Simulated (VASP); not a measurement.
# Ca2Ge (Fm-3m): band edges, masses and strain, part 2 of 3

The runs below take Ca2Ge at its given cell and follow the band edges through several levels. The start is a computed cell from the Materials Project.

VASP 6.6.1, plane waves and PAW; the level of theory is named at each step.

So far, gap on the k-mesh (eV): step 2 (relaxation of the atoms) 0.545; step 7 (dielectric tensor, Born charges and zone-centre modes) 0.545.

**8. Bands on the mesh of the strain series**

The unstrained gap is taken on the mesh of the strained cells, so that mesh errors cancel.

The input, INCAR:

```
SYSTEM = Ca2Ge
PREC = Accurate
ENCUT = 410
EDIFF = 1E-06
NELM = 100
ISMEAR = 0
SIGMA = 0.02
LREAL = .FALSE.
ALGO = Normal
GGA = CA
NBANDS = 30
LORBIT = 11
LWAVE = .FALSE.
LCHARG = .FALSE.
KPAR = 4
ISIF = 2
```

The input, POSCAR:

```
Ca2Ge
1.0
    0.0000000000      3.5937050000      3.5937050000
    3.5937050000      0.0000000000      3.5937050000
    3.5937050000      3.5937050000      0.0000000000
Ca Ge
2 1
Direct
    0.7500000000      0.7500000000      0.7500000000
    0.2500000000      0.2500000000      0.2500000000
    0.0000000000      0.0000000000      0.0000000000
```

The input, KPOINTS:

```
Automatic mesh
0
Gamma
8 8 8
0 0 0
```

The input, KPOINTS_OPT:

```
Line mode
16
Line-mode
Reciprocal
  0.00000000   0.00000000   0.00000000 GAMMA
  0.50000000   0.00000000   0.50000000 X

  0.50000000   0.00000000   0.50000000 X
  0.50000000   0.25000000   0.75000000 W

  0.50000000   0.25000000   0.75000000 W
  0.37500000   0.37500000   0.75000000 K

  0.37500000   0.37500000   0.75000000 K
  0.00000000   0.00000000   0.00000000 GAMMA

  0.00000000   0.00000000   0.00000000 GAMMA
  0.50000000   0.50000000   0.50000000 L

  0.50000000   0.50000000   0.50000000 L
  0.62500000   0.25000000   0.62500000 U

  0.62500000   0.25000000   0.62500000 U
  0.50000000   0.25000000   0.75000000 W

  0.50000000   0.25000000   0.75000000 W
  0.50000000   0.50000000   0.50000000 L

  0.50000000   0.50000000   0.50000000 L
  0.37500000   0.37500000   0.75000000 K

  0.62500000   0.25000000   0.62500000 U
  0.50000000   0.00000000   0.50000000 X
```

Potentials, in the order of the species: Ca_sv and Ge_d (LDA family, release 64).

The run is started by

```bash
> mpirun -np 4 vasp_std
```

Wall time 2 min (4 MPI ranks of AMD EPYC 7R43, shared host); peak memory 0.8 GiB.

This step gave:

```
SCF cycles                        : 13
bands                             : 30
irreducible k-points              : 29
free energy (TOTEN)               : -11.53 eV
Fermi energy                      : 2.093 eV
pressure                          : -2.624 GPa
least gap on mesh and path        : 0.5448 eV
least direct gap on mesh and path : 0.5448 eV
valence top at k                  : 0.5, 0, 0.5
least direct gap at k             : 0.5, 0, 0.5
```

The electronic bands at the labelled points (eV, zero at the valence-band top; v1 is the highest filled band, c1 the lowest empty one):

| point | v4 | v3 | v2 | v1 | c1 | c2 | c3 | c4 |
| --- | --- | --- | --- | --- | --- | --- | --- | --- |
| Γ | -7.30 | -0.40 | -0.40 | -0.40 | 1.18 | 1.81 | 1.81 | 4.95 |
| 0.47 of the way | -7.00 | -1.48 | -0.22 | -0.22 | 1.55 | 2.07 | 3.00 | 3.27 |
| X | -6.58 | -1.99 | 0.00 | 0.00 | 0.54 | 1.64 | 2.45 | 3.81 |
| 0.53 of the way | -6.58 | -1.76 | -0.53 | -0.21 | 0.89 | 2.10 | 2.53 | 3.58 |
| W | -6.58 | -1.24 | -1.24 | -0.31 | 1.12 | 2.52 | 2.52 | 3.37 |
| 0.53 of the way | -6.59 | -1.52 | -0.97 | -0.17 | 1.05 | 2.37 | 2.61 | 3.30 |
| K | -6.60 | -1.60 | -0.93 | -0.01 | 0.97 | 2.31 | 2.64 | 3.26 |
| 0.53 of the way | -6.97 | -1.46 | -0.39 | -0.20 | 1.92 | 2.05 | 3.17 | 3.61 |
| Γ | -7.30 | -0.40 | -0.40 | -0.40 | 1.18 | 1.81 | 1.81 | 4.95 |
| 0.47 of the way | -7.07 | -1.34 | -0.26 | -0.26 | 1.97 | 1.97 | 2.62 | 3.80 |
| L | -6.75 | -1.95 | -0.08 | -0.08 | 2.40 | 2.40 | 2.52 | 2.91 |
| 0.53 of the way | -6.68 | -1.71 | -0.70 | -0.04 | 1.53 | 2.58 | 2.73 | 3.17 |
| U | -6.60 | -1.60 | -0.93 | -0.01 | 0.97 | 2.31 | 2.64 | 3.26 |
| 0.47 of the way | -6.59 | -1.52 | -0.97 | -0.17 | 1.05 | 2.37 | 2.61 | 3.30 |
| W | -6.58 | -1.24 | -1.24 | -0.31 | 1.12 | 2.52 | 2.52 | 3.37 |
| 0.53 of the way | -6.68 | -1.70 | -0.70 | -0.08 | 1.55 | 2.52 | 2.89 | 2.99 |
| L | -6.75 | -1.95 | -0.08 | -0.08 | 2.40 | 2.40 | 2.52 | 2.91 |
| 0.53 of the way | -6.68 | -1.71 | -0.70 | -0.04 | 1.53 | 2.58 | 2.73 | 3.17 |
| K | -6.60 | -1.60 | -0.93 | -0.01 | 0.97 | 2.31 | 2.64 | 3.26 |
| jump to U | -6.60 | -1.60 | -0.93 | -0.01 | 0.97 | 2.31 | 2.64 | 3.26 |
| 0.53 of the way | -6.58 | -1.90 | -0.32 | 0.00 | 0.68 | 1.86 | 2.49 | 3.67 |
| X | -6.58 | -1.99 | 0.00 | 0.00 | 0.54 | 1.64 | 2.45 | 3.81 |

Of the projections kept (Ca, Ge), the largest for each band there; the rest of the weight can lie on other orbitals:

| point | v4 | v3 | v2 | v1 | c1 | c2 | c3 | c4 |
| --- | --- | --- | --- | --- | --- | --- | --- | --- |
| Γ | Ge 0.94 | Ge 0.55 | Ge 0.55 | Ge 0.55 | Ge 0.73 | Ca 0.97 | Ca 0.97 | Ca 0.95 |
| X | Ge 0.95 | Ge 0.57 | Ge 0.76 | Ge 0.76 | Ca 0.94 | Ca 0.95 | Ca 1.00 | Ca 1.00 |
| W | Ge 0.95 | Ge 0.61 | Ge 0.61 | Ge 0.74 | Ca 0.75 | Ca 0.94 | Ca 0.94 | Ca 0.97 |
| K | Ge 0.95 | Ge 0.59 | Ge 0.66 | Ge 0.72 | Ca 0.87 | Ca 0.86 | Ca 0.99 | Ca 0.97 |
| Γ | Ge 0.94 | Ge 0.55 | Ge 0.55 | Ge 0.55 | Ge 0.73 | Ca 0.97 | Ca 0.97 | Ca 0.95 |
| L | Ge 0.94 | Ge 0.62 | Ge 0.63 | Ge 0.63 | Ca 0.96 | Ca 0.96 | Ca 0.74 | Ca 0.85 |

On this path the gap is direct, 0.54 eV, with the valence top at X and the conduction bottom at X.

**9. Strained cell, atoms relaxed, strain hydrostatic -0.5 %**

Strain can move atoms inside the cell where symmetry leaves them free, so a relaxation comes before the gap is read.

INCAR: that of step 8 with these lines changed.

```diff
@@ -10,3 +10,3 @@
 GGA = CA
-NBANDS = 30
+NBANDS = 23
 LORBIT = 11
@@ -15,2 +15,5 @@
 KPAR = 4
+IBRION = 2
+NSW = 30
 ISIF = 2
+EDIFFG = -0.003
```

The input, POSCAR:

```
Ca2Ge
1.0
    0.0000000000      3.5757364750      3.5757364750
    3.5757364750      0.0000000000      3.5757364750
    3.5757364750      3.5757364750      0.0000000000
Ca Ge
2 1
Direct
    0.7500000000      0.7500000000      0.7500000000
    0.2500000000      0.2500000000      0.2500000000
    0.0000000000      0.0000000000      0.0000000000
```

KPOINTS is that of step 8.

The run is started by

```bash
> mpirun -np 4 vasp_std
```

Wall time 28 s (4 MPI ranks); peak memory 0.64 GiB.

The forces vanish from the start, and no atom moves.

This step gave:

| Quantity | Value |
| --- | --- |
| bands | 23 |
| free energy (TOTEN) | -11.55 eV |
| Fermi energy | 2.263 eV |
| pressure | -2.154 GPa |
| valence top at k | 0.5, 0.5, 0 |
| least direct gap at k | 0.5, 0.5, 0 |
| gap on the k-mesh | 0.5258 eV |
| least direct gap on the k-mesh | 0.5258 eV |

**10. Bands of the strained cell, strain hydrostatic -0.5 %**

The gap is read at the strained, relaxed geometry.

INCAR: that of step 9 with these lines changed.

```diff
@@ -10,3 +10,3 @@
 GGA = CA
-NBANDS = 23
+NBANDS = 30
 LORBIT = 11
@@ -15,5 +15,2 @@
 KPAR = 4
-IBRION = 2
-NSW = 30
 ISIF = 2
-EDIFFG = -0.003
```

POSCAR is that of step 9.

KPOINTS is that of step 9.

KPOINTS_OPT is that of step 8.

The run is started by

```bash
> mpirun -np 4 vasp_std
```

It took 2 min on 4 MPI ranks; peak memory 0.81 GiB; 8 min of CPU time.

Numbers from this step:

| Property | Result |
| --- | --- |
| bands | 30 |
| Fermi energy | 2.229 eV |
| pressure | -2.147 GPa |
| least gap on mesh and path | 0.5258 eV |
| least direct gap on mesh and path | 0.5258 eV |
| valence top at k | 0.5, 0, 0.5 |
| least direct gap at k | 0.5, 0, 0.5 |

Electronic bands along the path, in eV, zero at the valence-band top; v1 is the highest filled band, c1 the lowest empty one:

```
          point     v4     v3     v2     v1    c1    c2    c3    c4
              Γ  -7.34  -0.43  -0.43  -0.43  1.23  1.80  1.80  5.00
0.47 of the way  -7.02  -1.50  -0.23  -0.23  1.55  2.06  3.03  3.33
              X  -6.60  -2.01   0.00   0.00  0.53  1.66  2.45  3.84
0.47 of the way  -6.60  -1.84  -0.44  -0.18  0.81  2.03  2.52  3.65
              W  -6.60  -1.25  -1.25  -0.31  1.10  2.53  2.53  3.39
0.53 of the way  -6.61  -1.54  -0.98  -0.17  1.04  2.39  2.62  3.32
              K  -6.61  -1.62  -0.93  -0.01  0.95  2.33  2.65  3.28
0.53 of the way  -7.00  -1.48  -0.41  -0.22  1.91  2.05  3.21  3.65
              Γ  -7.34  -0.43  -0.43  -0.43  1.23  1.80  1.80  5.00
0.53 of the way  -7.04  -1.50  -0.24  -0.24  2.02  2.02  2.81  3.72
              L  -6.77  -1.97  -0.09  -0.09  2.40  2.40  2.57  2.92
0.53 of the way  -6.70  -1.73  -0.71  -0.05  1.53  2.59  2.75  3.19
              U  -6.61  -1.62  -0.93  -0.01  0.95  2.33  2.65  3.28
0.47 of the way  -6.61  -1.54  -0.98  -0.17  1.04  2.39  2.62  3.32
              W  -6.60  -1.25  -1.25  -0.31  1.10  2.53  2.53  3.39
0.47 of the way  -6.68  -1.65  -0.82  -0.10  1.43  2.55  2.83  3.04
              L  -6.77  -1.97  -0.09  -0.09  2.40  2.40  2.57  2.92
0.47 of the way  -6.71  -1.78  -0.60  -0.06  1.65  2.55  2.80  3.23
              K  -6.61  -1.62  -0.93  -0.01  0.95  2.33  2.65  3.28
      jump to U  -6.61  -1.62  -0.93  -0.01  0.95  2.33  2.65  3.28
0.53 of the way  -6.60  -1.93  -0.33   0.00  0.67  1.87  2.49  3.70
              X  -6.60  -2.01   0.00   0.00  0.53  1.66  2.45  3.84
```

Of the projections kept (Ca, Ge), the largest for each band there; the rest of the weight can lie on other orbitals:

| point | v4 | v3 | v2 | v1 | c1 | c2 | c3 | c4 |
| --- | --- | --- | --- | --- | --- | --- | --- | --- |
| Γ | Ge 0.94 | Ge 0.55 | Ge 0.55 | Ge 0.55 | Ge 0.74 | Ca 0.97 | Ca 0.97 | Ca 0.95 |
| X | Ge 0.94 | Ge 0.57 | Ge 0.76 | Ge 0.76 | Ca 0.94 | Ca 0.95 | Ca 1.00 | Ca 1.00 |
| W | Ge 0.94 | Ge 0.61 | Ge 0.61 | Ge 0.74 | Ca 0.74 | Ca 0.94 | Ca 0.94 | Ca 0.97 |
| K | Ge 0.94 | Ge 0.59 | Ge 0.66 | Ge 0.71 | Ca 0.87 | Ca 0.86 | Ca 0.99 | Ca 0.97 |
| Γ | Ge 0.94 | Ge 0.55 | Ge 0.55 | Ge 0.55 | Ge 0.74 | Ca 0.97 | Ca 0.97 | Ca 0.95 |
| L | Ge 0.94 | Ge 0.61 | Ge 0.63 | Ge 0.63 | Ca 0.96 | Ca 0.96 | Ca 0.74 | Ca 0.84 |

On this path the gap is direct, 0.53 eV, with the valence top at X and the conduction bottom at X.

**11. Strained cell, atoms relaxed, strain hydrostatic 0.5 %**

INCAR: that of step 10 with these lines changed.

```diff
@@ -10,3 +10,3 @@
 GGA = CA
-NBANDS = 30
+NBANDS = 23
 LORBIT = 11
@@ -15,2 +15,5 @@
 KPAR = 4
+IBRION = 2
+NSW = 30
 ISIF = 2
+EDIFFG = -0.003
```

The input, POSCAR:

```
Ca2Ge
1.0
    0.0000000000      3.6116735250      3.6116735250
    3.6116735250      0.0000000000      3.6116735250
    3.6116735250      3.6116735250      0.0000000000
Ca Ge
2 1
Direct
    0.7500000000      0.7500000000      0.7500000000
    0.2500000000      0.2500000000      0.2500000000
    0.0000000000      0.0000000000      0.0000000000
```

KPOINTS is that of step 10.

The run is started by

```bash
> mpirun -np 4 vasp_std
```

Run time: 26 s. Hardware: 4 MPI ranks; peak memory 0.67 GiB; 1.7 min of CPU time.

The forces vanish from the start, and no atom moves.

**12. Bands of the strained cell, strain hydrostatic 0.5 %**

INCAR: that of step 11 with these lines changed.

```diff
@@ -10,3 +10,3 @@
 GGA = CA
-NBANDS = 23
+NBANDS = 30
 LORBIT = 11
@@ -15,5 +15,2 @@
 KPAR = 4
-IBRION = 2
-NSW = 30
 ISIF = 2
-EDIFFG = -0.003
```

POSCAR is that of step 11.

KPOINTS is that of step 11.

KPOINTS_OPT is that of step 10.

The run is started by

```bash
> mpirun -np 4 vasp_std
```

The job ended after 1.9 min (4 MPI ranks; peak memory 0.83 GiB; 7.7 min of CPU time).

Electronic bands along the path, in eV, zero at the valence-band top; v1 is the highest filled band, c1 the lowest empty one:

| point | v4 | v3 | v2 | v1 | c1 | c2 | c3 | c4 |
| --- | --- | --- | --- | --- | --- | --- | --- | --- |
| Γ | -7.27 | -0.38 | -0.38 | -0.38 | 1.13 | 1.82 | 1.82 | 4.90 |
| 0.47 of the way | -6.97 | -1.46 | -0.20 | -0.20 | 1.56 | 2.07 | 2.96 | 3.21 |
| X | -6.57 | -1.97 | 0.00 | 0.00 | 0.56 | 1.63 | 2.44 | 3.79 |
| 0.53 of the way | -6.57 | -1.75 | -0.53 | -0.20 | 0.90 | 2.08 | 2.53 | 3.55 |
| W | -6.56 | -1.23 | -1.23 | -0.31 | 1.14 | 2.51 | 2.51 | 3.35 |
| 0.47 of the way | -6.57 | -1.48 | -0.98 | -0.19 | 1.08 | 2.38 | 2.59 | 3.29 |
| K | -6.58 | -1.59 | -0.92 | 0.00 | 0.98 | 2.30 | 2.63 | 3.25 |
| 0.53 of the way | -6.95 | -1.44 | -0.38 | -0.18 | 1.92 | 2.05 | 3.12 | 3.57 |
| Γ | -7.27 | -0.38 | -0.38 | -0.38 | 1.13 | 1.82 | 1.82 | 4.90 |
| 0.47 of the way | -7.04 | -1.32 | -0.24 | -0.24 | 1.98 | 1.98 | 2.57 | 3.76 |
| L | -6.73 | -1.93 | -0.06 | -0.06 | 2.39 | 2.39 | 2.47 | 2.90 |
| 0.47 of the way | -6.67 | -1.75 | -0.58 | -0.04 | 1.66 | 2.54 | 2.76 | 3.20 |
| U | -6.58 | -1.59 | -0.92 | 0.00 | 0.98 | 2.30 | 2.63 | 3.25 |
| 0.53 of the way | -6.57 | -1.48 | -0.98 | -0.19 | 1.08 | 2.38 | 2.59 | 3.29 |
| W | -6.56 | -1.23 | -1.23 | -0.31 | 1.14 | 2.51 | 2.51 | 3.35 |
| 0.47 of the way | -6.64 | -1.62 | -0.80 | -0.08 | 1.45 | 2.52 | 2.80 | 3.01 |
| L | -6.73 | -1.93 | -0.06 | -0.06 | 2.39 | 2.39 | 2.47 | 2.90 |
| 0.47 of the way | -6.67 | -1.75 | -0.58 | -0.04 | 1.66 | 2.54 | 2.76 | 3.20 |
| K | -6.58 | -1.59 | -0.92 | 0.00 | 0.98 | 2.30 | 2.63 | 3.25 |
| jump to U | -6.58 | -1.59 | -0.92 | 0.00 | 0.98 | 2.30 | 2.63 | 3.25 |
| 0.53 of the way | -6.57 | -1.88 | -0.32 | 0.00 | 0.70 | 1.85 | 2.48 | 3.65 |
| X | -6.57 | -1.97 | 0.00 | 0.00 | 0.56 | 1.63 | 2.44 | 3.79 |

Of the projections kept (Ca, Ge), the largest for each band there; the rest of the weight can lie on other orbitals:

| point | v4 | v3 | v2 | v1 | c1 | c2 | c3 | c4 |
| --- | --- | --- | --- | --- | --- | --- | --- | --- |
| Γ | Ge 0.94 | Ge 0.55 | Ge 0.55 | Ge 0.55 | Ge 0.73 | Ca 0.97 | Ca 0.97 | Ca 0.95 |
| X | Ge 0.95 | Ge 0.57 | Ge 0.77 | Ge 0.77 | Ca 0.94 | Ca 0.95 | Ca 1.00 | Ca 0.99 |
| W | Ge 0.95 | Ge 0.61 | Ge 0.61 | Ge 0.75 | Ca 0.75 | Ca 0.94 | Ca 0.94 | Ca 0.97 |
| K | Ge 0.95 | Ge 0.59 | Ge 0.66 | Ge 0.72 | Ca 0.88 | Ca 0.86 | Ca 0.99 | Ca 0.98 |
| Γ | Ge 0.94 | Ge 0.55 | Ge 0.55 | Ge 0.55 | Ge 0.73 | Ca 0.97 | Ca 0.97 | Ca 0.95 |
| L | Ge 0.95 | Ge 0.62 | Ge 0.63 | Ge 0.63 | Ca 0.96 | Ca 0.96 | Ca 0.73 | Ca 0.85 |

On this path the gap is direct, 0.56 eV, with the valence top at X and the conduction bottom at X.

**13. Strained cell, atoms relaxed, strain along x -0.5 %**

INCAR: that of step 12 with these lines changed.

```diff
@@ -10,3 +10,3 @@
 GGA = CA
-NBANDS = 30
+NBANDS = 23
 LORBIT = 11
@@ -15,2 +15,5 @@
 KPAR = 4
+IBRION = 2
+NSW = 30
 ISIF = 2
+EDIFFG = -0.003
```

The input, POSCAR:

```
Ca2Ge
1.0
    0.0000000000      3.5937050000      3.5937050000
    3.5757364750      0.0000000000      3.5937050000
    3.5757364750      3.5937050000      0.0000000000
Ca Ge
2 1
Direct
    0.7500000000      0.7500000000      0.7500000000
    0.2500000000      0.2500000000      0.2500000000
    0.0000000000      0.0000000000      0.0000000000
```

KPOINTS is that of step 12.

The run is started by

```bash
> mpirun -np 4 vasp_std
```

Elapsed: 57 s, on 4 MPI ranks; peak memory 0.78 GiB; 3.8 min of CPU time.

The run keeps the 16 symmetry operations of its start, so it cannot find a distortion of lower symmetry.

The forces vanish from the start, and no atom moves.

**14. Bands of the strained cell, strain along x -0.5 %**

INCAR: that of step 13 with these lines changed.

```diff
@@ -10,3 +10,3 @@
 GGA = CA
-NBANDS = 23
+NBANDS = 30
 LORBIT = 11
@@ -15,5 +15,2 @@
 KPAR = 4
-IBRION = 2
-NSW = 30
 ISIF = 2
-EDIFFG = -0.003
```

POSCAR is that of step 13.

KPOINTS is that of step 13.

The input, KPOINTS_OPT:

```
Line mode
16
Line-mode
Reciprocal
  0.00000000   0.00000000   0.00000000 GAMMA
  0.50000000   0.00000000   0.50000000 X

  0.50000000   0.00000000   0.50000000 X
  0.75251888   0.25251888   0.50000000 Y

  0.75251888   0.25251888   0.50000000 Y
  0.75251888   0.37625944   0.37625944 S

  0.75251888   0.37625944   0.37625944 S
  0.00000000   0.00000000   0.00000000 GAMMA

  0.00000000   0.00000000   0.00000000 GAMMA
  0.00000000  -0.50000000  -0.50000000 Z

  0.00000000  -0.50000000  -0.50000000 Z
  0.24748112  -0.37625944  -0.37625944 S1

  0.24748112  -0.37625944  -0.37625944 S1
  0.50000000   0.00000000   0.00000000 N

  0.50000000   0.00000000   0.00000000 N
  0.50000000  -0.25000000   0.25000000 P

  0.50000000  -0.25000000   0.25000000 P
  0.24748112  -0.50000000  -0.25251888 Y1

  0.24748112  -0.50000000  -0.25251888 Y1
  0.00000000  -0.50000000  -0.50000000 Z

  0.50000000   0.00000000   0.50000000 X
  0.50000000  -0.25000000   0.25000000 P
```

The run is started by

```bash
> mpirun -np 4 vasp_std
```

Elapsed: 2.8 min, on 4 MPI ranks; peak memory 1.1 GiB; 11 min of CPU time.

The run ends at a pressure of -2.47 GPa.

**15. Strained cell, atoms relaxed, strain along x 0.5 %**

INCAR: that of step 14 with these lines changed.

```diff
@@ -10,3 +10,3 @@
 GGA = CA
-NBANDS = 30
+NBANDS = 23
 LORBIT = 11
@@ -15,2 +15,5 @@
 KPAR = 4
+IBRION = 2
+NSW = 30
 ISIF = 2
+EDIFFG = -0.003
```

The input, POSCAR:

```
Ca2Ge
1.0
    0.0000000000      3.5937050000      3.5937050000
    3.6116735250      0.0000000000      3.5937050000
    3.6116735250      3.5937050000      0.0000000000
Ca Ge
2 1
Direct
    0.7500000000      0.7500000000      0.7500000000
    0.2500000000      0.2500000000      0.2500000000
    0.0000000000      0.0000000000      0.0000000000
```

KPOINTS is that of step 14.

The run is started by

```bash
> mpirun -np 4 vasp_std
```

The job ended after 67 s (4 MPI ranks; peak memory 0.8 GiB).

The forces vanish from the start, and no atom moves.

**16. Bands of the strained cell, strain along x 0.5 %**

INCAR: that of step 15 with these lines changed.

```diff
@@ -10,3 +10,3 @@
 GGA = CA
-NBANDS = 23
+NBANDS = 30
 LORBIT = 11
@@ -15,5 +15,2 @@
 KPAR = 4
-IBRION = 2
-NSW = 30
 ISIF = 2
-EDIFFG = -0.003
```

POSCAR is that of step 15.

KPOINTS is that of step 15.

The input, KPOINTS_OPT:

```
Line mode
16
Line-mode
Reciprocal
  0.00000000   0.00000000   0.00000000 GAMMA
 -0.50000000  -0.50000000   0.00000000 X

 -0.50000000  -0.50000000   0.00000000 X
 -0.74751863  -0.50000000  -0.24751863 Y

 -0.74751863  -0.50000000  -0.24751863 Y
 -0.74751863  -0.37375931  -0.37375931 S

 -0.74751863  -0.37375931  -0.37375931 S
  0.00000000   0.00000000   0.00000000 GAMMA

  0.00000000   0.00000000   0.00000000 GAMMA
  0.00000000   0.50000000   0.50000000 Z

  0.00000000   0.50000000   0.50000000 Z
 -0.25248137   0.37375931   0.37375931 S1

 -0.25248137   0.37375931   0.37375931 S1
 -0.50000000   0.00000000   0.00000000 N

 -0.50000000   0.00000000   0.00000000 N
 -0.50000000  -0.25000000   0.25000000 P

 -0.50000000  -0.25000000   0.25000000 P
 -0.25248137   0.24751863   0.50000000 Y1

 -0.25248137   0.24751863   0.50000000 Y1
  0.00000000   0.50000000   0.50000000 Z

 -0.50000000  -0.50000000   0.00000000 X
 -0.50000000  -0.25000000   0.25000000 P
```

The run is started by

```bash
> mpirun -np 4 vasp_std
```

Elapsed: 3.1 min, on 4 MPI ranks; peak memory 1.1 GiB.

The run ends at a pressure of -2.77 GPa.

[end of part 2 of 3]

[Lines on the potential files, build, host, timing and source positions are cut from VASP's logs without a mark.]

[Logs are printed without paths, hosts, clocks, repeated set-up lines and the standing remarks that a program may print on its own settings, such as how far it seeks lower states.]

[Hosts, paths, dates, database ids (printed as entryN), source tags and the programs' standing remarks are cut or masked in the printed files.]

[In band tables of VASP the shares of atoms and orbitals are scaled to a sum of 1 inside the atoms' spheres.]
